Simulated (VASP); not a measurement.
# Zn27S26 (a cell with a defect) in VASP: single point with PBE

Aim: the single point of Zn27S26 (a cell with a defect) with PBE.

Program: VASP 6.6.1. These are calculated values, not measurements. Logs are shortened: lines on timing, memory, paths and dates and some standing lists are left out, and cuts for length are marked.

**1. The cell of the first run**

The cell holds a defect, 53 atoms: a = 11.548 Å, b = 11.548 Å, c = 11.548 Å, α = 60.00°, β = 60.00°, γ = 60.00°.

**2. Single point, PBE**

File INCAR:

```
ALGO = Normal ; EDIFF = 1E-6
ENCUT = 400 ; GGA = PE
GGA_COMPAT = False ; ISIF = 2
ISMEAR = -1 ; LASPH = True
LCHARG = False ; LREAL = Auto
LWAVE = False ; NBANDS = 272
NELECT = 478.0 ; NELM = 120
PREC = Accurate ; SIGMA = 0.01
```

File KPOINTS:

```
Automatic mesh
0
Gamma
  1 1 1
  0.25 0.25 0.25
```

File POSCAR:

```
Zn27S26
1.0
    0.0000000000      8.1654911300      8.1654911300
    8.1654911300      0.0000000000      8.1654911300
    8.1654911300      8.1654911300      0.0000000000
Zn S
27 26
Direct
   -0.0028676781     -0.0019533424      0.0010892180
   -0.0001442044      0.0006259881      0.3329113285
   -0.0030565828     -0.0021821713      0.6707057068
   -0.0029895324      0.3389339301      0.0010648472
   -0.0030779533      0.3385869822      0.3299865197
   -0.0590338649      0.3539001456      0.6860499155
    0.0004452886      0.6676350403     -0.0002552204
   -0.0028485733      0.6689040393      0.3302157772
   -0.0029114599      0.6687335046      0.6711765909
    0.3380525379     -0.0021781911      0.0011091801
    0.3376428259     -0.0021884170      0.3300025016
    0.3529941989     -0.0580354559      0.6860482622
    0.3335354796      0.3344601025     -0.0003907909
    0.3529886879      0.3538923690      0.2740243011
    0.3532918540      0.3540896015      0.6863536327
    0.3334306482      0.6677736725     -0.0001110772
    0.3381190985      0.6687192985      0.3301500739
    0.3335856296      0.6675348014      0.6666464287
    0.6666843321      0.0013771370     -0.0002524037
    0.6680230146     -0.0019544446      0.3301937332
    0.6680520391     -0.0021717004      0.6711080709
    0.6668320268      0.3343478006     -0.0001140164
    0.6679980314      0.3389340526      0.3300734710
    0.6665457611      0.3344657972      0.6665981768
    0.6666043001      0.6675579476     -0.0003379466
    0.6666803519      0.6676385306      0.3335120272
    0.6668357008      0.6677775915      0.6664856912
    0.2481553734      0.2491254314      0.2506900647
    0.2484743989      0.5875420625      0.5815331159
    0.2484393122      0.2493511985      0.9196721765
    0.2487501324      0.5873249905      0.2508912161
    0.2506440785      0.5846468907      0.9167230582
    0.2497983854      0.9177882115      0.2500561776
    0.2481749680      0.9186571121      0.5812336851
    0.2487119841      0.9188071337      0.9194529001
    0.5863802218      0.2497178023      0.2508624977
    0.5866145004      0.2493548113      0.5814968658
    0.5836314588      0.2516454267      0.9166847873
    0.5847324948      0.5856582199      0.2491476590
    0.5836676477      0.5846492175      0.5837034079
    0.5836495226      0.5846363585      0.9166972177
    0.5843525422      0.9170894170      0.2491445361
    0.5864004288      0.9188087257      0.5817686192
    0.5846895703      0.9170987245      0.9177437561
    0.9169491927      0.2506901872      0.2500114773
    0.9176339648      0.2491279419      0.5812158662
    0.9178091533      0.2497208640      0.9194341627
    0.9160873340      0.5853601362      0.2491455771
    0.9178412395      0.5873262764      0.5818068288
    0.9160919265      0.5856560768      0.9177836802
    0.9169398853      0.9178904711      0.2500005777
    0.9170039965      0.9177997846      0.5828476113
    0.9160892322      0.9170883148      0.9174128513
```

Potentials or basis: VASP PAW PBE potentials, release 64 (Zn, S).

Command:

```sh
$ cat potpaw_PBE.64/Zn/POTCAR potpaw_PBE.64/S/POTCAR > POTCAR
$ mpirun -np 1 vasp_std > vasp.out
```

OUTCAR:

```text
EDIFF = 1E-6
   ENCUT = 400
   GGA = PE
   ISIF = 2
   ISMEAR = -1
   LASPH = True
   LREAL = Auto
   NELECT = 478.0
   NELM = 120
   PREC = Accurate

 ion  position               nearest neighbor table
   1  0.997  0.998  0.001-  53 2.32  51 2.35  35 2.37  47 2.37
   2  1.000  0.001  0.333-  51 2.34  52 2.36  33 2.36  45 2.36
   3  0.997  0.998  0.671-  53 2.33  52 2.34  34 2.37  46 2.37
   4  0.997  0.339  0.001-  50 2.33  45 2.35  47 2.36  30 2.37
   5  0.997  0.339  0.330-  48 2.33  45 2.34  46 2.37  28 2.37
   6  0.941  0.354  0.686-  46 2.26  47 2.27  49 2.27
   7  0.000  0.668  1.000-  50 2.34  48 2.35  53 2.35  32 2.36
   8  0.997  0.669  0.330-  48 2.32  51 2.35  49 2.37  31 2.37
   9  0.997  0.669  0.671-  50 2.33  52 2.35  49 2.36  29 2.37
  10  0.338  0.998  0.001-  44 2.33  33 2.35  35 2.36  30 2.37
  11  0.338  0.998  0.330-  42 2.33  33 2.34  34 2.37  28 2.37
  12  0.353  0.942  0.686-  34 2.26  35 2.27  43 2.27
  13  0.334  0.334  1.000-  38 2.36  30 2.36  32 2.36  28 2.37
  14  0.353  0.354  0.274-  28 2.26  36 2.27  31 2.27
  15  0.353  0.354  0.686-  30 2.27  37 2.27  29 2.27
  16  0.333  0.668  1.000-  32 2.35  41 2.36  31 2.37  35 2.37
  17  0.338  0.669  0.330-  39 2.33  33 2.35  31 2.36  29 2.37
  18  0.334  0.668  0.667-  32 2.36  40 2.36  29 2.36  34 2.37
  19  0.667  0.001  1.000-  44 2.34  42 2.35  53 2.35  38 2.36
  20  0.668  0.998  0.330-  42 2.32  51 2.35  43 2.37  36 2.37
  21  0.668  0.998  0.671-  44 2.33  52 2.35  43 2.36  37 2.37
[... 30 lines left out ...]
  52  0.917  0.918  0.583-   3 2.34  21 2.35   9 2.35   2 2.36
  53  0.916  0.917  0.917-   1 2.32   3 2.33  19 2.35   7 2.35

  LATTYP: Found a face centered cubic cell.
 ALAT       =    16.3309822600

  Lattice vectors:

 A1 = (   0.0000000000,   8.1654911300,   8.1654911300)
 A2 = (   8.1654911300,   0.0000000000,   8.1654911300)
 A3 = (   8.1654911300,   8.1654911300,   0.0000000000)

Analysis of symmetry for initial positions (statically):
=====================================================================
 Subroutine PRICEL returns:
 Original cell was already a primitive cell.

 Routine SETGRP: Setting up the symmetry group for a
 face centered cubic supercell.

 Subroutine GETGRP returns: Found  1 space group operations
 (whereof  1 operations were pure point group operations)
 out of a pool of 48 trial point group operations.

The static configuration has the point symmetry C_1 .

Analysis of symmetry for dynamics (positions and initial velocities):
=====================================================================
 Subroutine PRICEL returns:
 Original cell was already a primitive cell.

 Routine SETGRP: Setting up the symmetry group for a
 face centered cubic supercell.

 Subroutine GETGRP returns: Found  1 space group operations
 (whereof  1 operations were pure point group operations)
 out of a pool of 48 trial point group operations.

The dynamic configuration has the point symmetry C_1 .

 Subroutine INISYM returns: Found  1 space group operations
 (whereof  1 operations are pure point group operations),
 and found     1 'primitive' translations

----------------------------------------------------------------------------------------

                                     Primitive cell

  volume of cell :    1088.8722

  direct lattice vectors                    reciprocal lattice vectors
     0.000000000  8.165491130  8.165491130    -0.061233304  0.061233304  0.061233304
     8.165491130  0.000000000  8.165491130     0.061233304 -0.061233304  0.061233304
     8.165491130  8.165491130  0.000000000     0.061233304  0.061233304 -0.061233304

  length of vectors
    11.547748299 11.547748299 11.547748299     0.106059194  0.106059194  0.106059194

  position of ions in fractional coordinates (direct lattice)
     0.997132322  0.998046658  0.001089218
     0.999855796  0.000625988  0.332911329
     0.996943417  0.997817829  0.670705707
     0.997010468  0.338933930  0.001064847
     0.996922047  0.338586982  0.329986520
     0.940966135  0.353900146  0.686049915
[... 45 lines left out ...]
     0.917003996  0.917799785  0.582847611
     0.916089232  0.917088315  0.917412851

  ion indices of the primitive-cell ions
   primitive index   ion index
                 1           1
                 2           2
                 3           3
                 4           4
                 5           5
                 6           6
[... 45 lines left out ...]
                52          52
                53          53

----------------------------------------------------------------------------------------

 KPOINTS: Automatic mesh

Automatic generation of k-mesh.
 Grid dimensions read from file:
 generate k-points for:    1    1    1

 Generating k-lattice:

  Cartesian coordinates                     Fractional coordinates (reciprocal lattice)
    -0.061233304  0.061233304  0.061233304     1.000000000  0.000000000  0.000000000
     0.061233304 -0.061233304  0.061233304     0.000000000  1.000000000  0.000000000
     0.061233304  0.061233304 -0.061233304     0.000000000  0.000000000  1.000000000

  Length of vectors
     0.106059194  0.106059194  0.106059194

  Shift w.r.t. Gamma in fractional coordinates (k-lattice)
     0.250000000  0.250000000  0.250000000

 Subroutine IBZKPT returns following result:
 ===========================================

 Found      4 irreducible k-points:

 Following reciprocal coordinates:
            Coordinates               Weight
  0.250000  0.250000  0.250000      2.000000
  0.250000  0.000000  0.000000      2.000000
  0.000000  0.000000 -0.250000      2.000000
  0.000000  0.250000  0.000000      2.000000
   k-points           NKPTS =      4   k-points in BZ     NKDIM =      4   number of bands    NBANDS=    272
   number of dos      NEDOS =    301   number of ions     NIONS =     53
   total plane-waves  NPLWV = 512000
   dimension x,y,z NGX =    80 NGY =   80 NGZ =   80
   dimension x,y,z NGXF=   160 NGYF=  160 NGZF=  160
   ions per type =              27  26
   NGX,Y,Z   is equivalent  to a cutoff of  11.52, 11.52, 11.52 a.u.
   NGXF,Y,Z  is equivalent  to a cutoff of  23.03, 23.03, 23.03 a.u.
 SYSTEM =  unknown system
   PREC   = accura    normal or accurate (medium, high low for compatibility)
   ISTART =      0    job   : 0-new  1-cont  2-samecut
   ICHARG =      2    charge: 1-file 2-atom 10-const
   ISPIN  =      1    spin polarized calculation?
   LNONCOLLINEAR =      F non collinear calculations
   LSORBIT =      F    spin-orbit coupling
   LASPH  =      T    aspherical Exc in radial PAW
   ENCUT  =  400.0 eV  29.40 Ry    5.42 a.u.  18.83 18.83 18.83*2*pi/ulx,y,z
   NELM   =    120;   NELMIN=  2; NELMDL= -5     # of ELM steps
   EDIFF  = 0.1E-05   stopping-criterion for ELM
   LREAL  =      T    real-space projection
   EDIFFG = 0.1E-04   stopping-criterion for IOM
   NSW    =      0    number of steps for IOM
   IBRION =     -1    ionic relax: 0-MD 1-quasi-New 2-CG
   NFREE  =      0    steps in history (QN), initial steepest desc. (CG)
   ISIF   =      2    stress and relaxation
   ISYM   =      2    0-nonsym 1-usesym 2-fastsym
   POTIM  = 0.5000    time-step for ionic-motion
   TEBEG  =    0.0;   TEEND  =   0.0 temperature during run
   PSTRESS=    0.0 pullay stress
   NELECT =     478.0000    total number of electrons
   NUPDOWN=      -1.0000    fix difference up-down
   EMIN   =  10.00;   EMAX   =-10.00  energy-range for DOS
   EFERMI =   0.00;   METHOD = LEGACY
   ISMEAR =    -1;   SIGMA  =   0.01  broadening in eV -4-tet -1-fermi 0-gaus
   EFERMI_NEDOS =   21; number of points for ismear=-14 and -15
   IALGO  =     38    algorithm
   IMIX   =      4    mixing-type and parameters
     AMIX     =   0.40;   BMIX     =  1.00
     AMIX_MAG =   1.60;   BMIX_MAG =  1.00
  volume/ion in A,a.u.               =      20.54       138.64
  Fermi-wavevector in a.u.,A,eV,Ry     =   1.244205  2.351206 21.062434  1.548045
  Thomas-Fermi vector in A             =   2.378482
   LORBIT       =      0    0 simple, 1 ext, 2 COOP (PROOUT), +10 PAW based schemes
   GGA     = PE    functional components
   LHFCALC =     F    Hartree Fock is set to
   AEXX    =    0.0000 exact exchange contribution
   IVDW    =     0    specifies the selected vdW correction
   LEPSILON=     F    determine dielectric tensor
   LRPA    =     F    only Hartree local field effects (RPA)
 non-spin polarized calculation
  energy-cutoff  :      400.00
  volume of cell :     1088.87
 maximum number of plane-waves:     19789
 NGX is ok and might be reduce to    80
   NGX = 37   NGY = 37   NGZ = 37

 number of electron     478.0000040 magnetization

 Free energy of the ion-electron system (eV)
  ---------------------------------------------------
  ext. energy  EPLUGINS =         0.00000000
  ---------------------------------------------------
  free energy    TOTEN  =      -181.25003718 eV

  energy without entropy =     -181.25003718  energy(sigma->0) =     -181.25003718

 E-fermi :   1.9732     XC(G=0):  -9.3298

 val. band max:        1.6832722641   @ k =   0.0000   0.0000  -0.2500
 cond. band min:       4.0361202248   @ k =   0.0000   0.2500   0.0000
 fundamental gap:      2.3528479607
 Fermi energy:         1.9731575467

 k-point     1 :       0.2500    0.2500    0.2500
  band No.  band energies     occupation
      1     -11.1861      2.00000
      2     -10.8555      2.00000
      3     -10.7193      2.00000
      4     -10.7190      2.00000
      5     -10.6124      2.00000
      6     -10.6121      2.00000
[... 243 lines left out ...]
    250       5.6837      0.00000
    251       5.6845      0.00000

 k-point     2 :       0.2500    0.0000    0.0000
  band No.  band energies     occupation
      1     -11.1863      2.00000
      2     -10.8572      2.00000
      3     -10.7196      2.00000
      4     -10.7171      2.00000
      5     -10.6098      2.00000
      6     -10.6094      2.00000
[... 243 lines left out ...]
    250       5.6772      0.00000
    251       5.6808      0.00000

 k-point     3 :       0.0000    0.0000   -0.2500
  band No.  band energies     occupation
      1     -11.1863      2.00000
      2     -10.8572      2.00000
      3     -10.7197      2.00000
      4     -10.7171      2.00000
      5     -10.6099      2.00000
      6     -10.6094      2.00000
[... 243 lines left out ...]
    250       5.6772      0.00000
    251       5.6808      0.00000

 k-point     4 :       0.0000    0.2500    0.0000
  band No.  band energies     occupation
      1     -11.1863      2.00000
      2     -10.8574      2.00000
      3     -10.7195      2.00000
      4     -10.7171      2.00000
      5     -10.6098      2.00000
      6     -10.6093      2.00000
[... 243 lines left out ...]
    250       5.6773      0.00000
    251       5.6805      0.00000
 [bands above 251 left out]

------------------------ aborting loop because EDIFF is reached ----------------------------------------

  FORCE on cell =-STRESS in cart. coord.  units (eV):
  Direction    XX          YY          ZZ          XY          YZ          ZX
  --------------------------------------------------------------------------------------
  -------------------------------------------------------------------------------------
  Total       -6.5738335     -6.5728725     -6.5743089      0.6547900      0.6560500      0.5605290
  in kB       -9.6728033     -9.6713892     -9.6735028      0.9634644      0.9653184      0.8247678
  external PRESSURE =      -9.6725651 kB  Pullay stress =       0.0000000 kB

 VOLUME and BASIS-vectors are now :
 -----------------------------------------------------------------------------
  energy-cutoff  :      400.00
  volume of cell :     1088.87
      direct lattice vectors                 reciprocal lattice vectors
     0.000000000  8.165491130  8.165491130    -0.061233304  0.061233304  0.061233304
     8.165491130  0.000000000  8.165491130     0.061233304 -0.061233304  0.061233304
     8.165491130  8.165491130  0.000000000     0.061233304  0.061233304 -0.061233304

 POSITION                                       TOTAL-FORCE (eV/Angst)
 -----------------------------------------------------------------------------------
      8.15844      8.15097     16.29162         0.026012      0.020862      0.038705
      2.72350     10.88270      8.16943         0.036232      0.032752      0.037136
     13.62431     13.61717     16.28821         0.029531      0.025705      0.018791
      2.77626      8.14978     10.90864         0.032821      0.027153      0.032810
      5.45923     10.83486     10.90509         0.027021      0.014459      0.028731
      8.49170     13.28539     10.57322         0.018662      0.014296      0.015164
[... 45 lines left out ...]
     12.25352     12.24702     14.98207        -0.027913     -0.025985     -0.026425
     14.97960     14.97144     14.96879        -0.024135     -0.022027     -0.025105
 -----------------------------------------------------------------------------------
    total drift:                                0.004141      0.003701     -0.004429

  FREE ENERGIE OF THE ION-ELECTRON SYSTEM (eV)
  ---------------------------------------------------
  free  energy   TOTEN  =      -181.2500371848 eV

  energy  without entropy=     -181.2500371848  energy(sigma->0) =     -181.25003718
```

Run time: 27 min. Hardware: 1 thread of Intel Xeon 6975P-C (Granite Rapids), shared host; peak memory 1.2 GiB.

Results:

```
Free energy   : -181.2500 eV
Largest force : 0.065 eV/Å
```

Forces in eV/Å, atoms in the order of the input:
```
Zn   0.026  0.021  0.039
Zn   0.036  0.033  0.037
Zn   0.030  0.026  0.019
Zn   0.033  0.027  0.033
Zn   0.027  0.014  0.029
Zn   0.019  0.014  0.015
Zn   0.023  0.027  0.027
Zn   0.025  0.033  0.026
Zn   0.036  0.027  0.032
Zn   0.032  0.031  0.033
Zn   0.018  0.025  0.030
Zn   0.015  0.019  0.014
Zn   0.025  0.022  0.020
Zn   0.016  0.014  0.018
Zn   0.004 -0.004  0.002
Zn   0.010  0.027  0.027
Zn   0.032  0.025  0.037
Zn   0.021  0.015  0.022
Zn   0.030  0.020  0.028
Zn   0.036  0.022  0.026
Zn   0.034  0.032  0.032
Zn   0.028  0.007  0.028
Zn   0.031  0.026  0.036
Zn   0.019  0.021  0.025
Zn   0.031  0.028  0.030
Zn   0.029  0.026  0.024
Zn   0.027  0.026  0.012
S   -0.013 -0.010 -0.013
S   -0.017 -0.025 -0.017
S   -0.016 -0.012 -0.035
S   -0.010 -0.044 -0.045
S   -0.026 -0.026 -0.030
S   -0.026 -0.026 -0.028
S   -0.012 -0.010 -0.012
S   -0.011 -0.041 -0.045
S   -0.045 -0.007 -0.045
S   -0.034 -0.013 -0.016
S   -0.028 -0.021 -0.028
S   -0.032 -0.026 -0.031
S   -0.030 -0.026 -0.025
S   -0.030 -0.028 -0.031
S   -0.025 -0.022 -0.024
S   -0.044 -0.041 -0.011
S   -0.031 -0.027 -0.032
S   -0.029 -0.021 -0.029
S   -0.012 -0.010 -0.012
S   -0.044 -0.006 -0.046
S   -0.025 -0.021 -0.025
S   -0.043 -0.044 -0.011
S   -0.030 -0.026 -0.031
S   -0.027 -0.024 -0.027
S   -0.028 -0.026 -0.026
S   -0.024 -0.022 -0.025
```

Caveat: the k points lie up to 0.67 Å⁻¹ apart; the cell carries a net charge on a neutralising background, which shifts energy and pressure; the cell is charged against a uniform background, so pressure and absolute levels hang on convention.
